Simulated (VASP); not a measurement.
# Si in VASP: a series of runs

The runs below take Si through single point, with PBEsol.

Everything below comes from runs of VASP 6.6.1. Logs are shortened: lines on timing, memory, paths and dates and some standing lists are left out, and cuts for length are marked.

### 1 The cell of the first run

The structure is tetragonal, space group I4_1/amd (No. 141). Conventional cell: a = 3.881 Å, b = 3.881 Å, c = 5.392 Å, α = 90.00°, β = 90.00°, γ = 90.00°. Si (site symmetry -4m2) has 4 Si at 2.36 Å within 3.1 Å.

### 2 Single point, PBEsol (in-plane strain +0.01, then relaxed in part)

Input file INCAR:

```
  ALGO = Normal
  EDIFF = 1E-6
  ENCUT = 520
  GGA = PS
  ISIF = 2
  ISMEAR = 0
  LASPH = True
  LCHARG = True
  LELF = True
  LREAL = False
  LVHAR = True
  LWAVE = False
  NBANDS = 11
  NELM = 60
  PREC = Accurate
  SIGMA = 0.01
```

Input file KPOINTS:

```
k-points
0
Gamma
  8 8 8
```

Input file POSCAR:

```
Si
1.0
    2.7439777145      2.7439777145      0.0000000000
   -2.7439777145      2.7439777145      0.0000000000
    0.0000000000      2.7439777145      2.6957691971
Si
2
Direct
    0.2500000000      0.7500000000      0.5000000000
    0.0000000000      0.0000000000      0.0000000000
```

Potentials or basis: VASP PAW PBE potentials, release 64 (Si).

Started as:

```sh
$ cat potpaw_PBE.64/Si/POTCAR > POTCAR
$ mpirun -np 1 vasp_std > vasp.out
```

OUTCAR:

```text
EDIFF = 1E-6
   ENCUT = 520
   GGA = PS
   ISIF = 2
   ISMEAR = 0
   LASPH = True
   LREAL = False
   NELM = 60
   PREC = Accurate

 ion  position               nearest neighbor table
   1  0.250  0.750  0.500-   2 2.36   2 2.36   2 2.36   2 2.36
   2  0.000  0.000  0.000-   1 2.36   1 2.36   1 2.36   1 2.36

  LATTYP: Found a body centered tetragonal cell.
 ALAT       =     3.8805704987
 C/A-ratio  =     1.3893674644

  Lattice vectors:

 A1 = (   2.7439777145,   0.0000000000,  -2.6957691971)
 A2 = (  -2.7439777145,   0.0000000000,  -2.6957691971)
 A3 = (   0.0000000000,   2.7439777145,   2.6957691971)

Analysis of symmetry for initial positions (statically):
=====================================================================
 Subroutine PRICEL returns:
 Original cell was already a primitive cell.

 Routine SETGRP: Setting up the symmetry group for a
 body centered tetragonal supercell.

 Subroutine GETGRP returns: Found 16 space group operations
 (whereof  8 operations were pure point group operations)
 out of a pool of 16 trial point group operations.

The static configuration has the point symmetry D_2d.
 The point group associated with its full space group is D_4h.

Analysis of symmetry for dynamics (positions and initial velocities):
=====================================================================
 Subroutine PRICEL returns:
 Original cell was already a primitive cell.

 Routine SETGRP: Setting up the symmetry group for a
 body centered tetragonal supercell.

 Subroutine GETGRP returns: Found 16 space group operations
 (whereof  8 operations were pure point group operations)
 out of a pool of 16 trial point group operations.

The dynamic configuration has the point symmetry D_2d.
 The point group associated with its full space group is D_4h.

 Subroutine INISYM returns: Found 16 space group operations
 (whereof  8 operations are pure point group operations),
 and found     1 'primitive' translations

----------------------------------------------------------------------------------------

                                     Primitive cell

  volume of cell :      40.5951

  direct lattice vectors                    reciprocal lattice vectors
     2.743977715  2.743977715  0.000000000     0.182217223  0.182217223 -0.185475819
    -2.743977715  2.743977715  0.000000000    -0.182217223  0.182217223 -0.185475819
     0.000000000  2.743977715  2.695769197     0.000000000  0.000000000  0.370951638

  length of vectors
     3.880570499  3.880570499  3.846632977     0.317501988  0.317501988  0.370951638

  position of ions in fractional coordinates (direct lattice)
     0.250000000  0.750000000  0.500000000
     0.000000000  0.000000000  0.000000000

  ion indices of the primitive-cell ions
   primitive index   ion index
                 1           1
                 2           2

----------------------------------------------------------------------------------------

 KPOINTS: k-points

Automatic generation of k-mesh.
 Grid dimensions read from file:
 generate k-points for:    8    8    8

 Generating k-lattice:

  Cartesian coordinates                     Fractional coordinates (reciprocal lattice)
     0.022777153  0.022777153 -0.023184477     0.125000000  0.000000000  0.000000000
    -0.022777153  0.022777153 -0.023184477     0.000000000  0.125000000  0.000000000
     0.000000000  0.000000000  0.046368955     0.000000000  0.000000000  0.125000000

  Length of vectors
     0.039687749  0.039687749  0.046368955

  Shift w.r.t. Gamma in fractional coordinates (k-lattice)
     0.000000000  0.000000000  0.000000000

 Subroutine IBZKPT returns following result:
 ===========================================

 Found     59 irreducible k-points:

 Following reciprocal coordinates:
            Coordinates               Weight
  0.000000  0.000000  0.000000      1.000000
  0.125000  0.000000 -0.000000      8.000000
  0.250000  0.000000 -0.000000      8.000000
  0.375000  0.000000 -0.000000      8.000000
  0.500000  0.000000 -0.000000      4.000000
  0.125000  0.125000 -0.000000      8.000000
[... 16 lines left out ...]
  0.250000  0.000000  0.125000      4.000000
  0.375000  0.000000  0.125000      8.000000
 [... further k-points ...]
   k-points           NKPTS =     59   k-points in BZ     NKDIM =     59   number of bands    NBANDS=     11
   number of dos      NEDOS =    301   number of ions     NIONS =      2
   total plane-waves  NPLWV =  27000
   dimension x,y,z NGX =    30 NGY =   30 NGZ =   30
   dimension x,y,z NGXF=    60 NGYF=   60 NGZF=   60
   ions per type =               2
   NGX,Y,Z   is equivalent  to a cutoff of  12.85, 12.85, 12.97 a.u.
   NGXF,Y,Z  is equivalent  to a cutoff of  25.70, 25.70, 25.93 a.u.
 SYSTEM =  unknown system
   PREC   = accura    normal or accurate (medium, high low for compatibility)
   ISTART =      0    job   : 0-new  1-cont  2-samecut
   ICHARG =      2    charge: 1-file 2-atom 10-const
[... 35 lines left out ...]
   LEPSILON=     F    determine dielectric tensor
   LRPA    =     F    only Hartree local field effects (RPA)
 non-spin polarized calculation
 Gauss-broadening in eV      SIGMA  =   0.01
  energy-cutoff  :      520.00
  volume of cell :       40.60
 maximum number of plane-waves:      1105
 NGX is ok and might be reduce to    30
   NGX = 15   NGY = 15   NGZ = 15

 number of electron       8.0000001 magnetization

 Free energy of the ion-electron system (eV)
  ---------------------------------------------------
  ext. energy  EPLUGINS =         0.00000000
  ---------------------------------------------------
  free energy    TOTEN  =       -11.48531819 eV

  energy without entropy =      -11.48531819  energy(sigma->0) =      -11.48531819

 E-fermi :   5.8359     XC(G=0):  -9.5007

 val. band max:        5.7346494581   @ k =   0.0000   0.0000   0.0000
 cond. band min:       6.0728791363   @ k =   0.0000   0.0000   0.3750
 fundamental gap:      0.3382296782
 Fermi energy:         5.8359124085

 k-point     1 :       0.0000    0.0000    0.0000
  band No.  band energies     occupation
      1      -6.2427      2.00000
      2       5.6136      2.00000
      3       5.6136      2.00000
      4       5.7346      2.00000
      5       8.1239      0.00000
      6       8.1874      0.00000
      7       8.1874      0.00000
      8       8.8179      0.00000
      9      13.1744      0.00000
     10      13.3081      0.00000
     11      13.4898      0.00000

 k-point     2 :       0.1250    0.0000   -0.0000
  band No.  band energies     occupation
      1      -6.0402      2.00000
      2       4.0442      2.00000
      3       5.3173      2.00000
      4       5.4144      2.00000
      5       8.0537      0.00000
      6       8.5762      0.00000
      7       8.6040      0.00000
      8      10.1999      0.00000
      9      12.7108      0.00000
     10      12.9550      0.00000
     11      14.1091      0.00000

 k-point     3 :       0.2500    0.0000   -0.0000
  band No.  band energies     occupation
      1      -5.4491      2.00000
      2       1.7267      2.00000
      3       4.8336      2.00000
      4       4.9610      2.00000
      5       7.5602      0.00000
      6       9.0754      0.00000
      7       9.1292      0.00000
      8      12.3813      0.00000
      9      12.7439      0.00000
     10      12.8184      0.00000
     11      14.4014      0.00000

 k-point     4 :       0.3750    0.0000   -0.0000
  band No.  band energies     occupation
      1      -4.5616      2.00000
      2      -0.2805      2.00000
      3       4.4959      2.00000
      4       4.6501      2.00000
      5       7.1894      0.00000
      6       8.9818      0.00000
      7       9.1146      0.00000
      8      13.3151      0.00000
      9      14.0894      0.00000
     10      14.1993      0.00000
     11      15.1183      0.00000
[... 239 lines left out ...]
 k-point    22 :       0.0000    0.0000    0.1250
  band No.  band energies     occupation
      1      -5.9664      2.00000
      2       4.3747      2.00000
      3       4.7988      2.00000
      4       4.7988      2.00000
      5       7.5313      0.00000
      6       9.3218      0.00000
      7       9.3218      0.00000
      8       9.8841      0.00000
      9      12.2751      0.00000
     10      13.4812      0.00000
     11      14.4447      0.00000

 k-point    23 :       0.2500    0.0000    0.1250
  band No.  band energies     occupation
      1      -5.7119      2.00000
      2       2.9683      2.00000
      3       4.0827      2.00000
      4       5.2988      2.00000
      5       8.5362      0.00000
      6       8.7372      0.00000
      7       9.0131      0.00000
      8      11.0897      0.00000
      9      11.8425      0.00000
     10      13.4981      0.00000
     11      15.1581      0.00000

 k-point    24 :       0.3750    0.0000    0.1250
  band No.  band energies     occupation
      1      -5.0115      2.00000
      2       1.0538      2.00000
      3       3.4064      2.00000
      4       4.8035      2.00000
      5       8.2015      0.00000
      6       9.2562      0.00000
      7       9.4967      0.00000
      8      11.8506      0.00000
      9      12.0277      0.00000
     10      15.2718      0.00000
     11      15.5602      0.00000

 [... further k-points ...]
[... 5 lines left out ...]
  --------------------------------------------------------------------------------------
  -------------------------------------------------------------------------------------
  Total       -0.3914130     -0.3914130      0.0186008      0.0000000      0.0000000      0.0000000
  in kB      -15.4479883    -15.4479883      0.7341215      0.0000000      0.0000000      0.0000000
  external PRESSURE =     -10.0539517 kB  Pullay stress =       0.0000000 kB

 VOLUME and BASIS-vectors are now :
 -----------------------------------------------------------------------------
  energy-cutoff  :      520.00
  volume of cell :       40.60
      direct lattice vectors                 reciprocal lattice vectors
     2.743977715  2.743977715  0.000000000     0.182217223  0.182217223 -0.185475819
    -2.743977715  2.743977715  0.000000000    -0.182217223  0.182217223 -0.185475819
     0.000000000  2.743977715  2.695769197     0.000000000  0.000000000  0.370951638

 POSITION                                       TOTAL-FORCE (eV/Angst)
 -----------------------------------------------------------------------------------
     -1.37199      4.11597      1.34788         0.000000      0.000000      0.000000
      0.00000      0.00000      0.00000        -0.000000     -0.000000      0.000000
 -----------------------------------------------------------------------------------
    total drift:                               -0.000000      0.000000     -0.000000

  FREE ENERGIE OF THE ION-ELECTRON SYSTEM (eV)
  ---------------------------------------------------
  free  energy   TOTEN  =       -11.4853181925 eV

  energy  without entropy=      -11.4853181925  energy(sigma->0) =      -11.48531819
```

Run time: 20 s. Hardware: 1 thread of Intel Xeon 6975P-C, shared host; peak memory 0.17 GiB.

Results:

```yaml
Free_energy: -11.4853 eV
Pressure: -1.0 GPa
Band_gap_on_the_k_mesh: 0.34 eV, indirect (least direct gap 2.39 eV)
```

Levels at points of the mesh, in eV from the valence-band top:
```csv
k point,band 1,band 2,band 3,band 4,band 5,band 6,band 7,band 8,band 9
"(0.00, 0.00, 0.00)",-11.98,-0.12,-0.12,0.00,2.39,2.45,2.45,3.08,7.44
"(0.50, 0.00, 0.00)",-9.66,-7.03,-1.35,-1.19,1.32,3.13,3.28,7.42,10.29
"(0.50, 0.50, 0.00)",-7.90,-7.90,-2.87,-2.87,0.58,0.58,9.82,9.82,10.84
"(0.00, 0.00, 0.50)",-7.80,-7.80,-3.01,-3.01,0.44,0.44,9.85,9.85,10.85
```

Caveat: the cell differs from its parent crystal (in-plane strain +0.01, then relaxed in part); the PAW data sets were made with another functional, which shifts forces and pressure a little. A k mesh can miss the band edges.

### 3 Single point, PBEsol (in-plane strain +0.01)

Input file INCAR:

```
ALGO = Normal
EDIFF = 1E-6
ENCUT = 520
GGA = PS
ISIF = 2
ISMEAR = 0
LASPH = True
LCHARG = False
LREAL = False
LWAVE = False
NBANDS = 11
NELM = 80
PREC = Accurate
SIGMA = 0.01
```

KPOINTS is that of step 2.

POSCAR, as its differences from that of step 2:

```diff
@@ -4,3 +4,3 @@
    -2.7439777145      2.7439777145      0.0000000000
-    0.0000000000      2.7439777145      2.6957691971
+    0.0000000000      2.7439777145      2.7005087606
 Si
```

Potentials or basis: VASP PAW PBE potentials, release 64 (Si).

Started as:

```sh
$ cat potpaw_PBE.64/Si/POTCAR > POTCAR
$ mpirun -np 1 vasp_std > vasp.out
```

Run time: 19 s. Hardware: 1 thread of Intel Xeon 6975P-C, shared host; peak memory 0.17 GiB.

It converged, with:

| Property | Result |
| --- | --- |
| Free energy | -11.4853 eV |
| Pressure | -1.2 GPa |
| Band gap on the k mesh | 0.36 eV, indirect (least direct gap 2.40 eV) |

Stress tensor (GPa, compression positive):
```
-1.65  0.00  0.00
 0.00 -1.65  0.00
 0.00  0.00 -0.19
```

Levels at points of the mesh, in eV from the valence-band top:
```csv
k point,band 2,band 3,band 4,band 5,band 6,band 7
"(0.00, 0.00, 0.00)",-0.11,-0.11,0.00,2.40,2.46,2.46
"(0.50, 0.00, 0.00)",-7.02,-1.34,-1.19,1.33,3.14,3.28
"(0.50, 0.50, 0.00)",-7.88,-2.87,-2.87,0.59,0.59,9.83
"(0.00, 0.00, 0.50)",-7.79,-2.99,-2.99,0.46,0.46,9.84
```

Caveat: the cell differs from its parent crystal (in-plane strain +0.01); the PAW data sets were made with another functional, which shifts forces and pressure a little. A k mesh can miss the band edges.

### 4 Single point, PBEsol (film at in-plane strain +0.01)

Input file INCAR:

```
SYSTEM = Si
PREC = Accurate
ENCUT = 520
EDIFF = 1E-6
ISMEAR = 0
SIGMA = 0.01
LREAL = .False.
LASPH = .True.
NELM = 60
ALGO = Normal
ISIF = 2
LWAVE = .False.
LCHARG = .False.
GGA = PS
NBANDS = 11
```

Input file KPOINTS:

```
Automatic mesh
0
Gamma
  8 8 8
  0 0 0
```

POSCAR, as its differences from that of step 3:

```diff
@@ -4,3 +4,3 @@
    -2.7439777145      2.7439777145      0.0000000000
-    0.0000000000      2.7439777145      2.7005087606
+    0.0000000000      2.7439777145      2.6957691972
 Si
```

Started as:

```sh
$ cat potpaw_PBE.64/Si/POTCAR > POTCAR
$ mpirun -np 1 vasp_std > vasp.out
```

Run time: 18 s. Hardware: 1 thread of Intel Xeon 6975P-C, shared host; peak memory 0.16 GiB.

The run converged. Its results:

```yaml
Free_energy: -11.4853 eV
Pressure: -1.0 GPa
Band_gap_on_the_k_mesh: 0.34 eV, indirect (least direct gap 2.39 eV)
```

Stress tensor (GPa, compression positive):
```
-1.54  0.00  0.00
 0.00 -1.54  0.00
 0.00  0.00  0.07
```

Levels at points of the mesh, in eV from the valence-band top:
| k point | band 2 | band 3 | band 4 | band 5 | band 6 | band 7 |
| --- | --- | --- | --- | --- | --- | --- |
| (0.00, 0.00, 0.00) | -0.12 | -0.12 | 0.00 | 2.39 | 2.45 | 2.45 |
| (0.50, 0.00, 0.00) | -7.03 | -1.35 | -1.19 | 1.32 | 3.13 | 3.28 |
| (0.50, 0.50, 0.00) | -7.90 | -2.87 | -2.87 | 0.58 | 0.58 | 9.82 |
| (0.00, 0.00, 0.50) | -7.80 | -3.01 | -3.01 | 0.44 | 0.44 | 9.85 |

Caveat: the cell differs from its parent crystal (film at in-plane strain +0.01); the PAW data sets were made with another functional, which shifts forces and pressure a little. A k mesh can miss the band edges.

### 5 Single point, PBEsol (in-plane strain +0.02)

Input file INCAR:

```
SYSTEM = Si
PREC = Accurate ; ENCUT = 520
EDIFF = 1E-6 ; ISMEAR = 0
SIGMA = 0.01 ; LREAL = .FALSE.
LASPH = .TRUE. ; NELM = 80
ALGO = Normal ; ISIF = 2
LWAVE = .FALSE. ; LCHARG = .FALSE.
GGA = PS ; NBANDS = 11
```

Input file KPOINTS:

```
Automatic mesh
0
G
  8 8 8
  0 0 0
```

Input file POSCAR:

```
Si
1.0
    2.7711458107      2.7711458107      0.0000000000
   -2.7711458107      2.7711458107      0.0000000000
    0.0000000000      2.7711458107      2.6842079029
Si
2
Direct
    0.2500000000      0.7500000000      0.5000000000
    0.0000000000      0.0000000000      0.0000000000
```

Started as:

```sh
$ cat potpaw_PBE.64/Si/POTCAR > POTCAR
$ mpirun -np 1 vasp_std > vasp.out
```

Wall time 21 s (1 thread of Intel Xeon 6975P-C, shared host); peak memory 0.17 GiB.

It converged, with:

* Free energy: -11.4733 eV
* Pressure: -2.4 GPa
* Band gap on the k mesh: 0.22 eV, indirect (least direct gap 2.29 eV)

Stress tensor (GPa, compression positive):
```
-3.31  0.00  0.00
 0.00 -3.31  0.00
 0.00  0.00 -0.47
```

Levels at points of the mesh, in eV from the valence-band top:
| k point | band 1 | band 2 | band 3 | band 4 | band 5 | band 6 | band 7 | band 8 | band 9 |
| --- | --- | --- | --- | --- | --- | --- | --- | --- | --- |
| (0.00, 0.00, 0.00) | -11.93 | -0.21 | -0.21 | 0.00 | 2.29 | 2.41 | 2.41 | 2.84 | 7.25 |
| (0.50, 0.00, 0.00) | -9.66 | -7.02 | -1.46 | -1.18 | 1.19 | 3.02 | 3.30 | 7.34 | 10.10 |
| (0.50, 0.50, 0.00) | -7.94 | -7.94 | -2.86 | -2.86 | 0.59 | 0.59 | 9.55 | 9.55 | 10.79 |
| (0.00, 0.00, 0.50) | -7.76 | -7.76 | -3.10 | -3.10 | 0.34 | 0.34 | 9.64 | 9.64 | 10.76 |

Caveat: the cell differs from its parent crystal (in-plane strain +0.02); the PAW data sets were made with another functional, which shifts forces and pressure a little. A k mesh can miss the band edges.

### 6 Single point, PBEsol

This run uses another cell than the first one, of 20.05 Å³/atom, 0.988 times its volume.

Input file INCAR:

```
  PREC = Accurate
  ENCUT = 520
  EDIFF = 1E-6
  ISMEAR = -1
  SIGMA = 0.05
  LREAL = F
  LASPH = T
  NELM = 80
  ALGO = Normal
  ISIF = 2
  LWAVE = F
  LCHARG = F
  GGA = PS
  NBANDS = 11
```

Input file KPOINTS:

```
Automatic mesh
0
Gamma
  12 12 12
```

Input file POSCAR:

```
Si
1.0
    2.7168096183      2.7168096183      0.0000000000
   -2.7168096183      2.7168096183      0.0000000000
    0.0000000000      2.7168096183      2.7168096183
Si
2
Direct
    0.2500000000      0.7500000000      0.5000000000
    0.0000000000      0.0000000000      0.0000000000
```

Potentials or basis: VASP PAW PBE potentials, release 64 (Si).

Started as:

```sh
$ cat potpaw_PBE.64/Si/POTCAR > POTCAR
$ mpirun -np 1 vasp_std > vasp.out
```

It took 27 s on 1 thread of Intel Xeon 6975P-C, shared host; peak memory 0.17 GiB.

Results (log left out):

```
Free energy            : -11.4932 eV
Pressure               : 0.1 GPa
Band gap on the k mesh : 0.46 eV, indirect (least direct gap 2.52 eV)
```

Levels at points of the mesh, in eV from the valence-band top:
```tsv
k point	band 2	band 3	band 4	band 5	band 6	band 7
(0.00, 0.00, 0.00)	0.00	0.00	0.00	2.52	2.52	2.52
(0.50, 0.00, 0.00)	-7.01	-1.20	-1.20	1.46	3.27	3.27
(0.50, 0.50, 0.00)	-7.82	-2.87	-2.87	0.59	0.59	10.05
```

Caveat: the PAW data sets were made with another functional, which shifts forces and pressure a little. A k mesh can miss the band edges.

### 7 Overview

```tsv
cell	k mesh	smearing	gap on the mesh (eV)	pressure (GPa)
a = 3.881, b = 3.881, c = 3.847 Å, angles 59.7, 59.7, 90.0°, 2 atoms	8 × 8 × 8	gaussian 0.01 eV	0.34	-1.0
a = 3.881, b = 3.881, c = 3.850 Å, angles 59.7, 59.7, 90.0°, 2 atoms	8 × 8 × 8	gaussian 0.01 eV	0.36	-1.2
a = 3.919, b = 3.919, c = 3.858 Å, angles 59.5, 59.5, 90.0°, 2 atoms	8 × 8 × 8	gaussian 0.01 eV	0.22	-2.4
a = 3.842 Å, angles 60.0, 60.0, 90.0°, 2 atoms	12 × 12 × 12	fermi-dirac 0.05 eV	0.46	0.1
```

Alike in all rows: task single point; level PBEsol; potentials or basis VASP PAW PBE potentials, release 64 (Si); no spin polarisation; cutoff (eV) 520.

Caveats: the PAW data sets were made with another functional, which shifts forces and pressure a little.

Absolute energies hang on the potentials; compare differences alone.
